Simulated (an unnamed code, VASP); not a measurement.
# Cs2InAgCl6: VASP beside the unnamed code, part 2 of 3

Aim: how closely do two programs agree when they are given the same cell, functional and k mesh?

VASP 6.6.1 and the unnamed code.

So far. Step 3 (VASP: band structure, r2SCAN): The run ends at a pressure of 0.18 GPa, with forces up to 0.12 eV/Å.

### 4. Differences

Known differences besides the PAW data sets themselves: VASP keeps PBE cores, the unnamed code makes them for the functional; the data sets hold 92 valence electrons in the unnamed code (default PAW (the set named soft_2) files) and 84 in VASP; the cutoff is 500 eV in the unnamed code and 350 eV in VASP. Total energies have different zeros and are not compared.

The two programs side by side:

| quantity | unnamed code | VASP | difference |
| --- | --- | --- | --- |
| pressure (GPa) | 0.28 | 0.18 | +0.10 |
| gap over the path points (eV) | 1.491 | 1.456 | +0.035 |

Forces (eV/Å; atoms numbered as in POSCAR):

| atom | unnamed code x, y, z | VASP x, y, z |
| --- | --- | --- |
| Cs1 | 0.000, 0.000, 0.000 | 0.000, 0.000, 0.000 |
| Cs2 | 0.000, 0.000, 0.000 | 0.000, 0.000, 0.000 |
| In3 | 0.000, 0.000, 0.000 | 0.000, 0.000, 0.000 |
| Ag4 | 0.000, 0.000, 0.000 | 0.000, 0.000, 0.000 |
| Cl5 | 0.000, 0.000, 0.130 | 0.000, 0.000, 0.116 |
| Cl6 | 0.000, 0.000, -0.130 | 0.000, 0.000, -0.116 |
| Cl7 | 0.000, 0.130, 0.000 | 0.000, 0.116, 0.000 |
| Cl8 | 0.130, 0.000, 0.000 | 0.116, 0.000, 0.000 |
| Cl9 | 0.000, -0.130, 0.000 | 0.000, -0.116, 0.000 |
| Cl10 | -0.130, 0.000, 0.000 | -0.116, 0.000, 0.000 |

Levels at points of the path, from each program's valence-band top (eV; 4 filled, then empty):

| k (reciprocal lattice) | unnamed code | VASP |
| --- | --- | --- |
| 0.000 0.000 0.000 | -1.12 -1.12 0.00 0.00 1.49 5.74 5.74 | -1.15 -1.15 0.00 0.00 1.46 5.72 5.72 |
| 0.143 0.000 0.143 | -1.20 -1.12 -0.30 0.00 1.86 5.86 5.95 | -1.23 -1.16 -0.30 0.00 1.82 5.84 5.93 |
| 0.357 0.000 0.357 | -1.13 -1.10 -1.10 0.00 3.29 6.18 6.72 | -1.17 -1.11 -1.11 0.00 3.26 6.15 6.71 |
| 0.500 0.000 0.500 | -1.13 -1.07 -1.07 0.00 3.85 6.36 7.00 | -1.17 -1.08 -1.08 0.00 3.83 6.32 7.00 |
| 0.500 0.071 0.571 | -1.15 -1.08 -1.07 -0.05 3.86 6.06 7.04 | -1.19 -1.09 -1.08 -0.05 3.84 6.03 7.04 |
| 0.500 0.179 0.679 | -1.14 -1.07 -1.02 -0.29 3.90 5.56 7.21 | -1.15 -1.08 -1.03 -0.29 3.88 5.52 7.20 |
| 0.500 0.250 0.750 | -1.19 -1.08 -0.88 -0.41 3.91 5.45 7.33 | -1.21 -1.08 -0.88 -0.41 3.89 5.41 7.31 |
| 0.446 0.304 0.750 | -1.15 -1.08 -0.95 -0.34 3.88 5.43 7.31 | -1.16 -1.09 -0.96 -0.34 3.86 5.39 7.28 |
| 0.411 0.339 0.750 | -1.13 -1.09 -1.02 -0.28 3.85 5.41 7.25 | -1.14 -1.10 -1.03 -0.28 3.83 5.37 7.22 |
| 0.375 0.375 0.750 | -1.12 -1.10 -1.05 -0.26 3.84 5.40 7.23 | -1.12 -1.11 -1.05 -0.26 3.82 5.36 7.19 |

The forces differ by 6.3 meV/Å r.m.s., which is 12.2 % of the r.m.s. force of 0.05 eV/Å (both taken over all components). Among the levels compared (up to four filled and three empty ones at each point), filled levels agree within 37 meV and empty ones within 41 meV.

### 5. VASP: band structure, r2SCAN, DFT+U

Levels along a path test the potential and the projectors away from the mesh points.

File INCAR:

```
SYSTEM = Cs2InAgCl6
PREC = Accurate
ENCUT = 350
EDIFF = 1E-06
NELM = 100
ISMEAR = 0
SIGMA = 0.03
LREAL = .FALSE.
ALGO = Normal
METAGGA = R2SCAN
LASPH = .TRUE.
NBANDS = 66
LDAU = .TRUE.
LDAUTYPE = 2
LDAUL = -1 -1 2 -1
LDAUU = 0 0 2.5 0
LDAUJ = 0 0 0 0
LDAUPRINT = 1
LMAXMIX = 4
LORBIT = 11
LWAVE = .FALSE.
LCHARG = .FALSE.
KPAR = 8
NCORE = 2
```

File POSCAR:

```
Cs2InAgCl6
1.0
    0.0000000000      5.2345000000      5.2345000000
    5.2345000000      0.0000000000      5.2345000000
    5.2345000000      5.2345000000      0.0000000000
Cs In Ag Cl
2 1 1 6
Direct
    0.7500000000      0.7500000000      0.7500000000
    0.2500000000      0.2500000000      0.2500000000
    0.0000000000      0.0000000000      0.0000000000
    0.5000000000      0.5000000000      0.5000000000
    0.7569838055      0.7569838055      0.2430161945
    0.2430161945      0.2430161945      0.7569838055
    0.7569838055      0.2430161945      0.7569838055
    0.2430161945      0.7569838055      0.7569838055
    0.2430161945      0.7569838055      0.2430161945
    0.7569838055      0.2430161945      0.2430161945
```

File KPOINTS:

```
Automatic mesh
0
Gamma
4 4 4
0 0 0
```

File KPOINTS_OPT:

```
Line mode
8
Line-mode
Reciprocal
  0.00000000   0.00000000   0.00000000 GAMMA
  0.50000000   0.00000000   0.50000000 X

  0.50000000   0.00000000   0.50000000 X
  0.50000000   0.25000000   0.75000000 W

  0.50000000   0.25000000   0.75000000 W
  0.37500000   0.37500000   0.75000000 K

  0.37500000   0.37500000   0.75000000 K
  0.00000000   0.00000000   0.00000000 GAMMA

  0.00000000   0.00000000   0.00000000 GAMMA
  0.50000000   0.50000000   0.50000000 L

  0.50000000   0.50000000   0.50000000 L
  0.62500000   0.25000000   0.62500000 U

  0.62500000   0.25000000   0.62500000 U
  0.50000000   0.25000000   0.75000000 W

  0.50000000   0.25000000   0.75000000 W
  0.50000000   0.50000000   0.50000000 L

  0.50000000   0.50000000   0.50000000 L
  0.37500000   0.37500000   0.75000000 K

  0.62500000   0.25000000   0.62500000 U
  0.50000000   0.00000000   0.50000000 X
```

The projector-augmented-wave data sets are Cs_sv, In_d, Ag and Cl (PBE family, release 64).

On the command line:

```bash
mpirun -np 16 vasp_std
```

Numbers of over 12 decimals in the logs are rounded to 6 here.

What it wrote:

```text
[banner, memory and clock lines left out]
running   16 mpi-ranks, on    1 nodes
[...]
[... a notice as in an earlier step ...]

 LDA part: xc-table for (None), standard interpolation
 POSCAR, INCAR and KPOINTS ok, starting setup
[...]
entering main loop
       N       E                     dE             d eps       ncg     rms          rms(c)
DAV:   1     0.468357019387E+03    0.46836E+03   -0.28940E+04  1064   0.889E+02
DAV:   2    -0.932944837462E+02   -0.56165E+03   -0.52550E+03  1218   0.237E+02
DAV:   3    -0.164462304362E+03   -0.71168E+02   -0.70152E+02  1274   0.100E+02
DAV:   4    -0.167117318776E+03   -0.26550E+01   -0.26418E+01  1320   0.214E+01
[...]
DAV:  13    -0.146214933727E+03   -0.22304E-04   -0.19464E-05  1232   0.245E-02    0.182E-02
DAV:  14    -0.146214935333E+03   -0.16059E-05   -0.37087E-06  1286   0.134E-02    0.104E-02
DAV:  15    -0.146214935915E+03   -0.58192E-06   -0.36147E-06  1064   0.111E-02
   1 F= -.14621494E+03 E0= -.14621494E+03  d E =-.130657E-16
 Start KPOINTS_OPT (optional k-point list driver)
k-point batch [1-8\80]
       N       E                     dE             ncg
DAV:   1     0.118373401944E+04   -0.48011E+04     1056
DAV:   2    -0.337887261668E+04   -0.45626E+04     1232
DAV:   3    -0.395141517085E+04   -0.57254E+03     1258
DAV:   4    -0.397289050262E+04   -0.21475E+02     1272
DAV:   5    -0.397385086013E+04   -0.96036E+00     1598
DAV:   6    -0.397386490929E+04   -0.14049E-01     1344
DAV:   7    -0.397386549729E+04   -0.58799E-03     1656
DAV:   8    -0.397386550486E+04   -0.75685E-05     1336
DAV:   9    -0.397386550500E+04   -0.14301E-06      928
[...]
k-point batch [73-80\80]
       N       E                     dE             ncg
DAV:   1     0.109040915439E+04   -0.99416E+04     1056
DAV:   2    -0.342465104004E+04   -0.45151E+04     1224
DAV:   3    -0.397669847676E+04   -0.55205E+03     1274
DAV:   4    -0.399691040461E+04   -0.20212E+02     1344
DAV:   5    -0.399775207283E+04   -0.84167E+00     1592
DAV:   6    -0.399776530661E+04   -0.13234E-01     1432
DAV:   7    -0.399776577672E+04   -0.47011E-03     1632
DAV:   8    -0.399776578482E+04   -0.81014E-05     1424
DAV:   9    -0.399776578497E+04   -0.15032E-06      992
```

From OUTCAR (step 5):

```text
  Total        0.2014763      0.2014763      0.2014763     -0.0000000     -0.0000000      0.0000000
  in kB        1.1253273      1.1253273      1.1253273     -0.0000000     -0.0000000      0.0000000
  external PRESSURE =       1.1253273 kB  Pullay stress =       0.0000000 kB

 POSITION                                       TOTAL-FORCE (eV/Angst)
 -----------------------------------------------------------------------------------
      7.85175      7.85175      7.85175        -0.000000      0.000000      0.000000
      2.61725      2.61725      2.61725        -0.000000      0.000000     -0.000000
      0.00000      0.00000      0.00000        -0.000000      0.000000     -0.000000
      5.23450      5.23450      5.23450        -0.000000     -0.000000      0.000000
      5.23450      5.23450      7.92486        -0.000000      0.000000      0.144261
      5.23450      5.23450      2.54414        -0.000000      0.000000     -0.144261
      5.23450      7.92486      5.23450        -0.000000      0.144261      0.000000
      7.92486      5.23450      5.23450         0.144261      0.000000      0.000000
      5.23450      2.54414      5.23450        -0.000000     -0.144261      0.000000
      2.54414      5.23450      5.23450        -0.144261      0.000000      0.000000
 -----------------------------------------------------------------------------------
    total drift:                               -0.000000     -0.000000     -0.000000

  FREE ENERGIE OF THE ION-ELECTRON SYSTEM (eV)
  ---------------------------------------------------
  free  energy   TOTEN  =      -146.2149359151 eV

  energy  without entropy=     -146.2149359151  energy(sigma->0) =     -146.21493592

[... 2 parts as in an earlier step ...]

[... 1 further part left out ...]
[key lines of the parts left out:]
E-fermi :   0.9667
```

The run ends at a pressure of 0.11 GPa, with forces up to 0.14 eV/Å.

### 6. The unnamed code: band structure, r2SCAN, DFT+U

The same cell, functional, mesh and smearing now go to the unnamed code, which takes its cutoff from its data sets.

File input.yaml:

```yaml
crystal:
  lattice:
    - [0.0, 5.2345, 5.2345]
    - [5.2345, 0.0, 5.2345]
    - [5.2345, 5.2345, 0.0]
  atoms:
    - { symbol: Cs, position: [0.75, 0.75, 0.75] }
    - { symbol: Cs, position: [0.25, 0.25, 0.25] }
    - { symbol: In, position: [0.0, 0.0, 0.0] }
    - { symbol: Ag, position: [0.5, 0.5, 0.5] }
    - { symbol: Cl, position: [0.7569838055, 0.7569838055, 0.2430161945] }
    - { symbol: Cl, position: [0.2430161945, 0.2430161945, 0.7569838055] }
    - { symbol: Cl, position: [0.7569838055, 0.2430161945, 0.7569838055] }
    - { symbol: Cl, position: [0.2430161945, 0.7569838055, 0.7569838055] }
    - { symbol: Cl, position: [0.2430161945, 0.7569838055, 0.2430161945] }
    - { symbol: Cl, position: [0.7569838055, 0.2430161945, 0.2430161945] }
hamiltonian:
  xc: r2scan
  pseudopotentials: { kind: paw }
  hubbard: { sites: [{ species: Ag, l: d, u_eff: 2.5 }] }
kpoints:
  mp_grid: { grid: [4, 4, 4] }
  band_path:
    path:
      - [0.0, 0.0, 0.0]
      - [0.14286, 0.0, 0.14286]
      - [0.35714, 0.0, 0.35714]
      - [0.5, 0.0, 0.5]
      - [0.5, 0.07143, 0.57143]
      - [0.5, 0.17857, 0.67857]
      - [0.5, 0.25, 0.75]
      - [0.44643, 0.30357, 0.75]
      - [0.41071, 0.33929, 0.75]
      - [0.375, 0.375, 0.75]
      - [0.21429, 0.21429, 0.42857]
      - [0.10714, 0.10714, 0.21429]
      - [0.0, 0.0, 0.0]
      - [0.21429, 0.21429, 0.21429]
      - [0.42857, 0.42857, 0.42857]
      - [0.5, 0.5, 0.5]
      - [0.55357, 0.39286, 0.55357]
      - [0.60714, 0.28571, 0.60714]
      - [0.60714, 0.25, 0.64286]
      - [0.57143, 0.25, 0.67857]
      - [0.51786, 0.25, 0.73214]
      - [0.5, 0.28571, 0.71429]
      - [0.5, 0.35714, 0.64286]
      - [0.5, 0.46429, 0.53571]
      - [0.48214, 0.48214, 0.53571]
      - [0.42857, 0.42857, 0.64286]
      - [0.39286, 0.39286, 0.71429]
      - [0.60714, 0.21429, 0.60714]
      - [0.55357, 0.10714, 0.55357]
      - [0.5, 0.0, 0.5]
    npoints: 1
scf:
  occupations: { method: gaussian, width: 0.03 }
  n_extra_bands: 11
output:
  forces: true
  stress: true
  eigenvalues: true
```

On the command line:

```bash
dft run input.yaml --threads 4 --pin off --max-ram 9216MiB --backend cpu --events-out ev --progress --plain --runs-dir out
```

What it wrote:

```text
Cs: projections on atomic orbitals take those of the free atom [Kr 4d10] 5s2 5p6 6s1, of charge +0.00 (hamiltonian.pseudopotentials.projection_atoms); the dataset's partial waves leave at most 8.5e-6 of an orbital's norm unspanned inside its sphere
[...]
k-point 0: bands = [... 42 lower, 2.8278, 2.8278, 3.5417, 3.5417, 5.4496, 9.6936, 9.6936, 9.6936, ... 7 higher]
  k-point 1: bands = [... 42 lower, 2.6511, 2.7323, 3.2372, 3.2372, 6.1553, 9.3502, 10.2531, 10.2815, ... 7 higher]
  k-point 2: bands = [... 42 lower, 2.6117, 2.6117, 2.9915, 2.9915, 7.0975, 8.5183, 10.9423, 10.9777, ... 7 higher]
  k-point 7: bands = [... 42 lower, 2.6233, 2.6233, 2.7155, 3.0906, 7.8163, 9.4213, 11.2742, 11.2742, ... 7 higher]
Occupation matrices written to <dir>
[key lines of the parts left out:]
SCF converged after 9 iterations
Free energy (F): -31105.478708 eV
Fermi energy:    4.495797 eV
P = ⅓ Tr σ = 0.3607 GPa (3.607 kbar)
```

Wall time 15 s (4 threads of Arm Neoverse V1, shared host); peak memory 1.6 GiB.

### 7. Side by side

What differs besides the data sets and the points named for the pairs above, as far as they apply: U acts on the PAW sphere in VASP and on atomic orbitals in the unnamed code, so only states and trends compare. Total energies have different zeros and are not compared.

The two programs side by side:

| quantity | unnamed code | VASP | difference |
| --- | --- | --- | --- |
| pressure (GPa) | 0.36 | 0.11 | +0.25 |
| gap over the path points (eV) | 1.908 | 1.856 | +0.052 |

Forces (eV/Å; atoms numbered as in POSCAR):

| atom | unnamed code x, y, z | VASP x, y, z |
| --- | --- | --- |
| Cs1 | 0.000, 0.000, 0.000 | 0.000, 0.000, 0.000 |
| Cs2 | 0.000, 0.000, 0.000 | 0.000, 0.000, 0.000 |
| In3 | 0.000, 0.000, 0.000 | 0.000, 0.000, 0.000 |
| Ag4 | 0.000, 0.000, 0.000 | 0.000, 0.000, 0.000 |
| Cl5 | 0.000, 0.000, 0.206 | 0.000, 0.000, 0.144 |
| Cl6 | 0.000, 0.000, -0.206 | 0.000, 0.000, -0.144 |
| Cl7 | 0.000, 0.206, 0.000 | 0.000, 0.144, 0.000 |
| Cl8 | 0.206, 0.000, 0.000 | 0.144, 0.000, 0.000 |
| Cl9 | 0.000, -0.206, 0.000 | 0.000, -0.144, 0.000 |
| Cl10 | -0.206, 0.000, 0.000 | -0.144, 0.000, 0.000 |

Levels at points of the path, from each program's valence-band top (eV; 4 filled, then empty):

| k (reciprocal lattice) | unnamed code | VASP |
| --- | --- | --- |
| 0.000 0.000 0.000 | -0.71 -0.71 0.00 0.00 1.91 6.15 6.15 | -0.81 -0.81 0.00 0.00 1.86 6.09 6.09 |
| 0.143 0.000 0.143 | -0.81 -0.72 -0.33 0.00 2.27 6.27 6.36 | -0.90 -0.81 -0.32 0.00 2.21 6.21 6.30 |
| 0.357 0.000 0.357 | -0.97 -0.97 -0.73 0.00 3.67 6.60 7.13 | -1.01 -1.01 -0.82 0.00 3.60 6.55 7.07 |
| 0.500 0.000 0.500 | -0.97 -0.97 -0.73 -0.01 4.22 6.79 7.41 | -1.00 -1.00 -0.82 0.00 4.14 6.75 7.35 |
| 0.500 0.071 0.571 | -0.97 -0.97 -0.75 -0.06 4.23 6.49 7.45 | -1.01 -1.00 -0.84 -0.06 4.15 6.45 7.41 |
| 0.500 0.179 0.679 | -0.97 -0.96 -0.84 -0.31 4.26 5.99 7.61 | -1.01 -0.99 -0.93 -0.30 4.19 5.96 7.57 |
| 0.500 0.250 0.750 | -0.92 -0.92 -0.83 -0.45 4.28 5.88 7.73 | -1.00 -1.00 -0.84 -0.44 4.20 5.85 7.67 |
| 0.446 0.304 0.750 | -0.95 -0.92 -0.87 -0.37 4.24 5.86 7.71 | -1.01 -0.97 -0.93 -0.36 4.17 5.83 7.63 |
| 0.411 0.339 0.750 | -0.99 -0.96 -0.86 -0.30 4.21 5.84 7.66 | -1.02 -1.01 -0.95 -0.30 4.14 5.80 7.57 |
| 0.375 0.375 0.750 | -0.99 -0.96 -0.86 -0.27 4.20 5.83 7.63 | -1.03 -1.01 -0.95 -0.27 4.13 5.79 7.54 |

The forces differ by 28 meV/Å r.m.s., which is 42.7 % of the r.m.s. force of 0.06 eV/Å (both taken over all components). Among the levels compared (up to four filled and three empty ones at each point), filled levels agree within 93 meV and empty ones within 92 meV.

### 8. The unnamed code: band structure, r2SCAN, spin-orbit coupling

Levels along a path test the potential and the projectors away from the mesh points.

Changes to input.yaml since step 6:

```diff
@@ -18,4 +18,6 @@
   xc: r2scan
-  pseudopotentials: { kind: paw }
-  hubbard: { sites: [{ species: Ag, l: d, u_eff: 2.5 }] }
+  pseudopotentials: { kind: paw_fr }
+magnetization:
+  noncollinear: true
+  spin_orbit: true
 kpoints:
@@ -57,3 +59,3 @@
   occupations: { method: gaussian, width: 0.03 }
-  n_extra_bands: 11
+  n_extra_bands: 22
 output:
```

What it wrote:

```text
[...]
non-collinear run that drives no moment, with spin-orbit: no starting moment large enough to seed its density (crystal.atoms[].spin), no starting occupations that ask for one, no magnetisation constraint and no magnetic field, so the semilocal B_xc is pinned to zero
Crystal: 10 atoms, lattice volume = 286.850 Å³
[...]
k-point 0: bands = [... 88 lower, 3.9670, 3.9670, 3.9670, 3.9670, 5.4400, 5.4400, 9.5408, 9.5408, ... 18 higher]
  k-point 1: bands = [... 88 lower, 3.6821, 3.6821, 3.6931, 3.6931, 6.1492, 6.1492, 9.3228, 9.3228, ... 18 higher]
  k-point 2: bands = [... 88 lower, 3.4334, 3.4334, 3.4424, 3.4424, 7.1014, 7.1014, 8.4872, 8.4872, ... 18 higher]
  k-point 7: bands = [... 88 lower, 3.1260, 3.1260, 3.5672, 3.5672, 7.8583, 7.8583, 9.3899, 9.3899, ... 18 higher]
[key lines of the parts left out:]
SCF converged after 8 iterations
Magnetization: |M| = 0.0000 μB,  M = (+0.0000, +0.0000, +0.0000) μB
Free energy (F): -31060.439999 eV
Fermi energy:    4.703753 eV
P = ⅓ Tr σ = 0.2677 GPa (2.677 kbar)
```

Elapsed: 2.8 min, on 4 threads; peak memory 3.4 GiB; 11 min of CPU time.

[end of part 2 of 3]

[Lines on the potential files, build, host, timing and source positions are cut from VASP's logs without a mark.]

[Logs are printed without paths, hosts, clocks, repeated set-up lines and the standing remarks that a program may print on its own settings, such as how far it seeks lower states.]

[Hosts, paths, dates, database ids (printed as entryN), source tags and the programs' standing remarks are cut or masked in the printed files.]
